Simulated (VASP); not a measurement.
The system is Cs2TlSbF6.

```
Cs Tl Sb F
1.0
     0.00000    4.91838    4.91838
     4.91838    0.00000    4.91838
     4.91838    4.91838    0.00000
Cs Tl Sb F
2 1 1 6
Direct
  0.75000 0.75000 0.75000
  0.25000 0.25000 0.25000
  0.50000 0.50000 0.50000
  0.00000 0.00000 0.00000
  0.77529 0.22471 0.22471
  0.22471 0.22471 0.77529
  0.22471 0.77529 0.77529
  0.22471 0.77529 0.22471
  0.77529 0.22471 0.77529
  0.77529 0.77529 0.22471
```

| Item | Value |
| --- | --- |
| Program | VASP 6.6.1 |
| Task | relaxation of cell and atoms |
| Functional | PBEsol |
| Potentials or basis | VASP PAW PBE potentials, release 64 (Cs_sv, Tl_d, Sb, F) |
| Cutoff | 600 eV |
| k mesh | 3 × 3 × 3 |
| Occupations | gaussian, width 0.01 eV |
| Spin | no spin polarisation |

At the start: pressure -2.1 GPa; volume 23.80 Å³/atom.

Q: Where does the relaxation end?

A: Over 5 steps the energy falls by 10.3 meV/atom and the volume is 22.18 Å³/atom (-6.8 %); space group Fm-3m (No. 225, to 0.1 Å) before and after.

Step by step:
```
step  energy change (eV)  largest force (eV/Å)  pressure (GPa)  volume (Å³)
   1              0.0000                0.1219           -2.11       237.96
   2             -0.0799                0.2279           -0.27       227.33
   3             -0.0802                0.2508           -0.14       226.70
   4             -0.0954                0.1504           -0.08       224.72
   5             -0.1034                0.0004            0.05       221.83
```

Final structure:
```
CELL_PARAMETERS angstrom
0.00000 4.80465 4.80465
4.80465 0.00000 4.80465
4.80465 4.80465 0.00000
ATOMIC_POSITIONS crystal
Cs 0.75000 0.75000 0.75000
Cs 0.25000 0.25000 0.25000
Tl 0.50000 0.50000 0.50000
Sb 0.00000 0.00000 0.00000
F 0.77298 0.22702 0.22702
F 0.22702 0.22702 0.77298
F 0.22702 0.77298 0.77298
F 0.22702 0.77298 0.22702
F 0.77298 0.22702 0.77298
F 0.77298 0.77298 0.22702
```

Caveat: the PAW data sets were made with another functional, which shifts forces and pressure a little.

Timing: the PBEsol cell relaxation behind this (10 atoms in its input) took 4.9 min of wall time on one MPI rank of Intel Xeon Platinum 8259CL (Skylake/Cascade Lake). Command: `mpirun -np 1 vasp_std > vasp.out`. The host was shared with other jobs.
